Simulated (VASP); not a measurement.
# La4Si3Ru4 (a cell with a defect) in VASP: a series of runs

The runs below take La4Si3Ru4 (a cell with a defect) through single point, with PBE.

Program: VASP 6.6.1. These are calculated values, not measurements. Logs are shortened: lines on timing, memory, paths and dates and some standing lists are left out, and cuts for length are marked.

### Step 1. The structure

The cell holds a defect, 11 atoms: a = 6.052 Å, b = 6.052 Å, c = 7.193 Å, α = 90.00°, β = 90.00°, γ = 90.00°.

### Step 2. Single point, PBE

Contents of INCAR:

```
  ALGO = Fast
  EDIFF = 1E-6
  ENCUT = 520
  GGA = PE
  ISIF = 2
  ISMEAR = -1
  LASPH = True
  LCHARG = False
  LREAL = False
  LWAVE = False
  NBANDS = 67
  NELM = 80
  PREC = Accurate
  SIGMA = 0.1
```

Contents of KPOINTS:

```
k-points
0
Gamma
  2 2 2
```

Contents of POSCAR:

```
La4Si3Ru4
1.0
   -4.2795072500     -4.2795072500      0.0000000000
   -4.2795072500      4.2795072500      0.0000000000
    0.0000000000      0.0000000000     -7.1931494400
Si La Ru
3 4 4
Direct
    0.7559381398      0.9902485269      0.8331627877
    0.2587060111      0.4932482005      0.8333599197
    0.2881169906      0.9610024028      0.1834457147
    0.7555029262      0.0855958358      0.2915396736
    0.1708630707      0.4920960819      0.2916682682
    0.7509008777      0.4987050203      0.7003240350
    0.2647702606      0.9836859723      0.6907689714
    0.0216891793      0.2269168372      0.0021756812
    0.5264793628      0.7228643555      0.0020703032
    0.0197006326      0.7452695050      0.9995834926
    0.5032893098      0.2288897279      0.9988448732
```

Potentials or basis: VASP PAW PBE potentials, release 64 (Si, La, Ru_pv).

Command:

```console
cat potpaw_PBE.64/Si/POTCAR potpaw_PBE.64/La/POTCAR potpaw_PBE.64/Ru_pv/POTCAR > POTCAR
mpirun -np 1 vasp_std > vasp.out
```

OUTCAR:

```text
EDIFF = 1E-6
   ENCUT = 520
   GGA = PE
   ISIF = 2
   ISMEAR = -1
   LASPH = True
   LREAL = False
   NELM = 80
   PREC = Accurate

 ion  position               nearest neighbor table
   1  0.756  0.990  0.833-  11 2.42   9 2.45   8 2.47  10 2.49   6 3.12   7 3.14   6 3.22   7 3.25
                             4 3.35
   2  0.259  0.493  0.833-  10 2.42   9 2.46   8 2.48  11 2.48   6 3.13   7 3.14   6 3.22   7 3.25
                             5 3.34
   3  0.288  0.961  0.183-   9 2.42  11 2.47  10 2.47   8 2.62   5 3.03   4 3.03   5 3.38   4 3.40

   4  0.756  0.086  0.292-  11 2.74   8 2.77   3 3.03   9 3.33   1 3.35  10 3.35   3 3.40   5 3.52

   5  0.171  0.492  0.292-  10 2.76   8 2.78   3 3.03   9 3.30  11 3.32   2 3.34   3 3.38   4 3.52

   6  0.751  0.499  0.700-   9 2.90  10 3.08  11 3.09   1 3.12   2 3.13   8 3.18   2 3.22   1 3.22

   7  0.265  0.984  0.691-  11 3.03  10 3.04   8 3.06   2 3.14   1 3.14   9 3.16   1 3.25   2 3.25

   8  0.022  0.227  0.002-   1 2.47   2 2.48   3 2.62   4 2.77   5 2.78  11 2.91  10 2.92   7 3.06
                            10 3.14  11 3.14   6 3.18
   9  0.526  0.723  0.002-   3 2.42   1 2.45   2 2.46   6 2.90  10 2.99  11 2.99  11 3.07  10 3.07
                             7 3.16   5 3.30   4 3.33
  10  0.020  0.745  1.000-   2 2.42   3 2.47   1 2.49   5 2.76   8 2.92   9 2.99   7 3.04   9 3.07
                             6 3.08   8 3.14   4 3.35
  11  0.503  0.229  0.999-   1 2.42   3 2.47   2 2.48   4 2.74   8 2.91   9 2.99   7 3.03   9 3.07
                             6 3.09   8 3.14   5 3.32

  LATTYP: Found a simple tetragonal cell.
 ALAT       =     6.0521371932
 C/A-ratio  =     1.1885304662

  Lattice vectors:

 A1 = (  -4.2795072500,  -4.2795072500,   0.0000000000)
 A2 = (  -4.2795072500,   4.2795072500,   0.0000000000)
 A3 = (   0.0000000000,   0.0000000000,  -7.1931494400)

Analysis of symmetry for initial positions (statically):
=====================================================================
 Subroutine PRICEL returns:
 Original cell was already a primitive cell.

 Routine SETGRP: Setting up the symmetry group for a
 simple tetragonal supercell.

 Subroutine GETGRP returns: Found  1 space group operations
 (whereof  1 operations were pure point group operations)
 out of a pool of 16 trial point group operations.

The static configuration has the point symmetry C_1 .

Analysis of symmetry for dynamics (positions and initial velocities):
=====================================================================
 Subroutine PRICEL returns:
 Original cell was already a primitive cell.

 Routine SETGRP: Setting up the symmetry group for a
 simple tetragonal supercell.

 Subroutine GETGRP returns: Found  1 space group operations
 (whereof  1 operations were pure point group operations)
 out of a pool of 16 trial point group operations.

The dynamic configuration has the point symmetry C_1 .

 Subroutine INISYM returns: Found  1 space group operations
 (whereof  1 operations are pure point group operations),
 and found     1 'primitive' translations

----------------------------------------------------------------------------------------

                                     Primitive cell

  volume of cell :     263.4733

  direct lattice vectors                    reciprocal lattice vectors
    -4.279507250 -4.279507250  0.000000000    -0.116835881 -0.116835881  0.000000000
    -4.279507250  4.279507250  0.000000000    -0.116835881  0.116835881  0.000000000
     0.000000000  0.000000000 -7.193149440     0.000000000  0.000000000 -0.139021163

  length of vectors
     6.052137193  6.052137193  7.193149440     0.165230888  0.165230888  0.139021163

  position of ions in fractional coordinates (direct lattice)
     0.755938140  0.990248527  0.833162788
     0.258706011  0.493248200  0.833359920
     0.288116991  0.961002403  0.183445715
     0.755502926  0.085595836  0.291539674
     0.170863071  0.492096082  0.291668268
     0.750900878  0.498705020  0.700324035
     0.264770261  0.983685972  0.690768971
     0.021689179  0.226916837  0.002175681
     0.526479363  0.722864356  0.002070303
     0.019700633  0.745269505  0.999583493
     0.503289310  0.228889728  0.998844873

  ion indices of the primitive-cell ions
   primitive index   ion index
                 1           1
                 2           2
                 3           3
                 4           4
                 5           5
                 6           6
                 7           7
                 8           8
                 9           9
                10          10
                11          11

----------------------------------------------------------------------------------------

 KPOINTS: k-points

Automatic generation of k-mesh.
 Grid dimensions read from file:
 generate k-points for:    2    2    2

 Generating k-lattice:

  Cartesian coordinates                     Fractional coordinates (reciprocal lattice)
    -0.058417941 -0.058417941  0.000000000     0.500000000  0.000000000  0.000000000
    -0.058417941  0.058417941  0.000000000     0.000000000  0.500000000  0.000000000
     0.000000000  0.000000000 -0.069510581     0.000000000  0.000000000  0.500000000

  Length of vectors
     0.082615444  0.082615444  0.069510581

  Shift w.r.t. Gamma in fractional coordinates (k-lattice)
     0.000000000  0.000000000  0.000000000

 Subroutine IBZKPT returns following result:
 ===========================================

 Found      8 irreducible k-points:

 Following reciprocal coordinates:
            Coordinates               Weight
  0.000000  0.000000  0.000000      1.000000
  0.500000  0.000000  0.000000      1.000000
  0.000000  0.500000  0.000000      1.000000
  0.500000  0.500000  0.000000      1.000000
  0.000000  0.000000  0.500000      1.000000
  0.500000  0.000000  0.500000      1.000000
  0.000000  0.500000  0.500000      1.000000
  0.500000  0.500000  0.500000      1.000000
   k-points           NKPTS =      8   k-points in BZ     NKDIM =      8   number of bands    NBANDS=     67
   number of dos      NEDOS =    301   number of ions     NIONS =     11
   total plane-waves  NPLWV = 124416
   dimension x,y,z NGX =    48 NGY =   48 NGZ =   54
   dimension x,y,z NGXF=    96 NGYF=   96 NGZF=  108
   ions per type =               3   4   4
   NGX,Y,Z   is equivalent  to a cutoff of  13.19, 13.19, 12.48 a.u.
   NGXF,Y,Z  is equivalent  to a cutoff of  26.37, 26.37, 24.96 a.u.
 SYSTEM =  unknown system
   PREC   = accura    normal or accurate (medium, high low for compatibility)
   ISTART =      0    job   : 0-new  1-cont  2-samecut
   ICHARG =      2    charge: 1-file 2-atom 10-const
   ISPIN  =      1    spin polarized calculation?
   LNONCOLLINEAR =      F non collinear calculations
   LSORBIT =      F    spin-orbit coupling
   LASPH  =      T    aspherical Exc in radial PAW
   ENCUT  =  520.0 eV  38.22 Ry    6.18 a.u.  11.25 11.25 13.37*2*pi/ulx,y,z
   NELM   =     80;   NELMIN=  2; NELMDL= -5     # of ELM steps
   EDIFF  = 0.1E-05   stopping-criterion for ELM
   LREAL  =      F    real-space projection
[... 7 lines left out ...]
   TEBEG  =    0.0;   TEEND  =   0.0 temperature during run
   PSTRESS=    0.0 pullay stress
   NELECT =     112.0000    total number of electrons
   NUPDOWN=      -1.0000    fix difference up-down
   EMIN   =  10.00;   EMAX   =-10.00  energy-range for DOS
   EFERMI =   0.00;   METHOD = LEGACY
   ISMEAR =    -1;   SIGMA  =   0.10  broadening in eV -4-tet -1-fermi 0-gaus
   EFERMI_NEDOS =   21; number of points for ismear=-14 and -15
   IALGO  =     68    algorithm
   IMIX   =      4    mixing-type and parameters
     AMIX     =   0.40;   BMIX     =  1.00
     AMIX_MAG =   1.60;   BMIX_MAG =  1.00
  volume/ion in A,a.u.               =      23.95       161.64
  Fermi-wavevector in a.u.,A,eV,Ry     =   1.230936  2.326131 20.615578  1.515202
  Thomas-Fermi vector in A             =   2.365765
   LORBIT       =      0    0 simple, 1 ext, 2 COOP (PROOUT), +10 PAW based schemes
   GGA     = PE    functional components
   LHFCALC =     F    Hartree Fock is set to
   AEXX    =    0.0000 exact exchange contribution
   IVDW    =     0    specifies the selected vdW correction
   LEPSILON=     F    determine dielectric tensor
   LRPA    =     F    only Hartree local field effects (RPA)
 non-spin polarized calculation
 RMM-DIIS sequential band-by-band and
  energy-cutoff  :      520.00
  volume of cell :      263.47
 maximum number of plane-waves:      7152
 NGX is ok and might be reduce to    48
   NGX = 23   NGY = 23   NGZ = 27

 number of electron     112.0000005 magnetization

 Free energy of the ion-electron system (eV)
  ---------------------------------------------------
  ext. energy  EPLUGINS =         0.00000000
  ---------------------------------------------------
  free energy    TOTEN  =       -78.40244300 eV

  energy without entropy =      -78.13781036  energy(sigma->0) =      -78.27012668

 E-fermi :   8.2768     XC(G=0): -10.3787

 val. band max:        8.1941019145   @ k =   0.5000   0.0000   0.0000
 cond. band min:       8.3112057282   @ k =   0.5000   0.0000   0.5000
 fundamental gap:      0.1171038137
 Fermi energy:         8.2767888333

 k-point     1 :       0.0000    0.0000    0.0000
  band No.  band energies     occupation
      1     -34.1354      2.00000
      2     -34.0759      2.00000
      3     -34.0505      2.00000
      4     -34.0314      2.00000
      5     -33.9343      2.00000
      6     -33.9156      2.00000
[... 59 lines left out ...]
     66      10.6141      0.00000
     67      10.6696      0.00000
[... 488 lines left out ...]
     66      10.3143      0.00000
     67      10.6248      0.00000

------------------------ aborting loop because EDIFF is reached ----------------------------------------

  FORCE on cell =-STRESS in cart. coord.  units (eV):
  Direction    XX          YY          ZZ          XY          YZ          ZX
  --------------------------------------------------------------------------------------
  -------------------------------------------------------------------------------------
  Total       -2.2680748     -5.4340227     -3.3256507      0.0067500     -2.0808884      0.0450061
  in kB      -13.7921299    -33.0442135    -20.2232338      0.0410465    -12.6538521      0.2736817
  external PRESSURE =     -22.3531924 kB  Pullay stress =       0.0000000 kB

 VOLUME and BASIS-vectors are now :
 -----------------------------------------------------------------------------
  energy-cutoff  :      520.00
  volume of cell :      263.47
      direct lattice vectors                 reciprocal lattice vectors
    -4.279507250 -4.279507250  0.000000000    -0.116835881 -0.116835881  0.000000000
    -4.279507250  4.279507250  0.000000000    -0.116835881  0.116835881  0.000000000
     0.000000000  0.000000000 -7.193149440     0.000000000  0.000000000 -0.139021163

 POSITION                                       TOTAL-FORCE (eV/Angst)
 -----------------------------------------------------------------------------------
     -7.47282      1.00273     -5.99306        -0.058638     -0.042345     -0.046496
     -3.21799      1.00372     -5.99448         0.052113     -0.035546     -0.058148
     -5.34562      2.87962     -1.31955         0.015670      1.098519      0.704204
     -3.59949     -2.86687     -2.09709         0.345735     -0.485478     -0.080570
     -2.83714      1.37472     -2.09801        -0.344509     -0.432853     -0.090743
     -5.34770     -1.07927     -5.03754        -0.004654     -0.006601      0.007693
     -5.34278      3.07661     -4.96880        -0.000699     -0.014348     -0.062461
     -1.06391      0.87827     -0.01565        -0.002466     -0.122346     -0.118776
     -5.34658      0.84043     -0.01489        -0.001488      0.086077     -0.113911
     -3.27370      3.10508     -7.19015         0.177230     -0.015852     -0.070639
     -3.13337     -1.17430     -7.18484        -0.178293     -0.029226     -0.070153
 -----------------------------------------------------------------------------------
    total drift:                               -0.002762      0.002536     -0.005013

  FREE ENERGIE OF THE ION-ELECTRON SYSTEM (eV)
  ---------------------------------------------------
  free  energy   TOTEN  =       -78.4024429976 eV

  energy  without entropy=      -78.1378103635  energy(sigma->0) =      -78.27012668
```

Wall time 15 min (1 thread of Intel Xeon Platinum 8259CL at 2.50GHz (Skylake/Cascade Lake), shared host); peak memory 0.43 GiB.

What came out:

```
Free energy            : -78.4024 eV
Pressure               : -2.2 GPa
Largest force          : 1.305 eV/Å
Band gap on the k mesh : none (metal or under the smearing width)
```

Forces on the atoms (eV/Å):
```
Si  -0.059 -0.042 -0.046
Si   0.052 -0.036 -0.058
Si   0.016  1.099  0.704
La   0.346 -0.485 -0.081
La  -0.345 -0.433 -0.091
La  -0.005 -0.007  0.008
La  -0.001 -0.014 -0.062
Ru  -0.002 -0.122 -0.119
Ru  -0.001  0.086 -0.114
Ru   0.177 -0.016 -0.071
Ru  -0.178 -0.029 -0.070
```

Stress tensor (GPa, compression positive):
```
-1.38  0.00  0.03
 0.00 -3.30 -1.27
 0.03 -1.27 -2.02
```

Levels at points of the mesh, in eV from the Fermi level:
```csv
k point,band 52,band 53,band 54,band 55,band 56,band 57,band 58,band 59,band 60,band 61
"(0.00, 0.00, 0.00)",-0.58,-0.35,-0.26,-0.10,0.09,0.39,0.45,0.67,0.74,0.82
"(0.50, 0.00, 0.00)",-1.03,-0.93,-0.65,-0.26,-0.08,0.12,0.31,0.59,0.67,0.78
"(0.00, 0.50, 0.00)",-1.03,-0.92,-0.65,-0.26,-0.08,0.12,0.31,0.61,0.66,0.79
"(0.50, 0.50, 0.00)",-1.22,-1.14,-1.02,-0.92,-0.32,-0.29,-0.20,-0.13,0.91,0.95
"(0.00, 0.00, 0.50)",-0.71,-0.66,-0.30,-0.30,-0.12,0.14,0.45,0.64,0.76,1.06
"(0.50, 0.00, 0.50)",-1.08,-0.86,-0.79,-0.59,0.03,0.28,0.57,0.68,0.87,1.07
"(0.00, 0.50, 0.50)",-1.07,-0.87,-0.77,-0.58,0.06,0.26,0.56,0.65,0.87,1.06
"(0.50, 0.50, 0.50)",-1.26,-1.13,-0.95,-0.87,-0.15,0.28,0.38,0.56,0.58,0.69
```

Caveat: the k mesh is coarse (spacing up to 0.52 Å⁻¹), so the values aren't converged. Spin-orbit coupling is left out, which matters for the levels of La.

### Step 3. Single point, PBE

Contents of INCAR:

```
SYSTEM = La4Si3Ru4
  ALGO = Fast
  EDIFF = 1E-6
  ENCUT = 520
  GGA = PE
  ISIF = 2
  ISMEAR = -1
  LASPH = .TRUE.
  LCHARG = .FALSE.
  LREAL = .FALSE.
  LWAVE = .FALSE.
  NBANDS = 67
  NELM = 80
  PREC = Accurate
  SIGMA = 0.1
```

Contents of KPOINTS:

```
k-points
0
G
  2 2 2
  0 0 0
```

Contents of POSCAR:

```
La4Si3Ru4
1.0
   -4.2795072500     -4.2795072500      0.0000000000
   -4.2795072500      4.2795072500      0.0000000000
    0.0000000000      0.0000000000     -7.1931494400
Si La Ru
3 4 4
Direct
    0.7637934835      0.9791673446      0.8263618724
    0.2692693767      0.4848883595      0.8250086404
    0.4578472790      0.7954377808      0.2881073801
    0.7360099110      0.1564232658      0.2794673539
    0.1054378983      0.5066805881      0.2787169176
    0.7636063124      0.4863391107      0.7011749835
    0.2750659553      0.9729367207      0.6833503851
    0.0262895921      0.2214924978      0.9846196717
    0.5434995466      0.7052219038      0.9889464273
    0.0370681695      0.7441585126      0.9869293693
    0.5030649849      0.2113285940      0.9862979352
```

Potentials or basis: VASP PAW PBE potentials, release 64 (Si, La, Ru_pv).

Command:

```console
cat potpaw_PBE.64/Si/POTCAR potpaw_PBE.64/La/POTCAR potpaw_PBE.64/Ru_pv/POTCAR > POTCAR
mpirun -np 1 vasp_std > vasp.out
```

OUTCAR:

```text
SYSTEM = La4Si3Ru4
   EDIFF = 1E-6
   ENCUT = 520
   GGA = PE
   ISIF = 2
   ISMEAR = -1
   LASPH = .TRUE.
   LREAL = .FALSE.
   NELM = 80
   PREC = Accurate

 ion  position               nearest neighbor table
   1  0.764  0.979  0.826-  11 2.41   9 2.43   8 2.44  10 2.47   6 3.12   7 3.13   6 3.20   7 3.26

   2  0.269  0.485  0.825-  10 2.41   9 2.43   8 2.45  11 2.47   6 3.12   7 3.12   6 3.19   7 3.26
                             5 3.41
   3  0.458  0.795  0.288-   9 2.28   5 2.76   4 2.76   7 3.23
   4  0.736  0.156  0.279-  11 2.56   3 2.76   8 2.78   5 3.08   6 3.64
   5  0.105  0.507  0.279-  10 2.58   3 2.76   8 2.77   4 3.08   2 3.41   6 3.68
[... 777 lines left out ...]
 VOLUME and BASIS-vectors are now :
 -----------------------------------------------------------------------------
  energy-cutoff  :      520.00
  volume of cell :      263.47
      direct lattice vectors                 reciprocal lattice vectors
    -4.279507250 -4.279507250  0.000000000    -0.116835881 -0.116835881  0.000000000
    -4.279507250  4.279507250  0.000000000    -0.116835881  0.116835881  0.000000000
     0.000000000  0.000000000 -7.193149440     0.000000000  0.000000000 -0.139021163

 POSITION                                       TOTAL-FORCE (eV/Angst)
 -----------------------------------------------------------------------------------
     -7.45901      0.92169     -5.94414         0.013309      0.013152     -0.002639
     -3.22742      0.92274     -5.93441        -0.011059      0.019969      0.007430
     -5.36344      1.44472     -2.07240        -0.005232      0.030795     -0.043772
     -3.81917     -2.48035     -2.01025        -0.035852      0.013892      0.027086
     -2.61957      1.71712     -2.00485         0.030917     -0.019840      0.026285
     -5.34915     -1.18657     -5.04366        -0.012628      0.018596     -0.033359
     -5.34084      2.98654     -4.91544         0.003996     -0.014961     -0.025470
     -1.06039      0.83537     -7.08252         0.003248     -0.015796     -0.011558
     -5.34391      0.69209     -7.11364         0.004685     -0.014306      0.010930
     -3.34327      3.02600     -7.09913        -0.010292     -0.002001      0.023010
     -3.05725     -1.24849     -7.09459         0.018909     -0.029499      0.022056
 -----------------------------------------------------------------------------------
    total drift:                               -0.000454     -0.007465     -0.011087

  FREE ENERGIE OF THE ION-ELECTRON SYSTEM (eV)
  ---------------------------------------------------
  free  energy   TOTEN  =       -75.2464041501 eV

  energy  without entropy=      -75.0176278833  energy(sigma->0) =      -75.13201602
```

OSZICAR:

```text
N       E                     dE             d eps       ncg     rms          rms(c)
[... 13 lines left out ...]
RMM:  56    -0.752465186069E+02   -0.13175E-04   -0.41151E-06   941   0.142E-02    0.198E-01
RMM:  57    -0.752464861968E+02    0.32410E-04   -0.39607E-06   925   0.171E-02    0.192E-01
RMM:  58    -0.752464883859E+02   -0.21891E-05   -0.25744E-06   859   0.141E-02    0.192E-01
RMM:  59    -0.752464951498E+02   -0.67639E-05   -0.22625E-06   875   0.142E-02    0.193E-01
RMM:  60    -0.752464891630E+02    0.59868E-05   -0.25494E-06   882   0.171E-02    0.190E-01
RMM:  61    -0.752464025339E+02    0.86629E-04   -0.18046E-04  2074   0.724E-02    0.179E-01
RMM:  62    -0.752464044214E+02   -0.18875E-05   -0.13375E-05  1231   0.160E-02    0.180E-01
RMM:  63    -0.752464041501E+02    0.27129E-06   -0.39760E-06   963   0.166E-02
   1 F= -.75246404E+02 E0= -.75132016E+02  d E =-.228776E+00
```

Wall time 23 min (1 thread of Intel Xeon Platinum 8259CL at 2.50GHz (Skylake/Cascade Lake), shared host); peak memory 0.43 GiB.

Results:

* Free energy: -75.2464 eV
* Pressure: 0.0 GPa
* Largest force: 0.054 eV/Å
* Band gap on the k mesh: none (metal or under the smearing width)

Forces in eV/Å, atoms in the order of the input:
```
Si   0.013  0.013 -0.003
Si  -0.011  0.020  0.007
Si  -0.005  0.031 -0.044
La  -0.036  0.014  0.027
La   0.031 -0.020  0.026
La  -0.013  0.019 -0.033
La   0.004 -0.015 -0.025
Ru   0.003 -0.016 -0.012
Ru   0.005 -0.014  0.011
Ru  -0.010 -0.002  0.023
Ru   0.019 -0.029  0.022
```

Caveat: the k mesh is coarse (spacing up to 0.52 Å⁻¹), so the values aren't converged.

(Continued in part 2 of 2.)
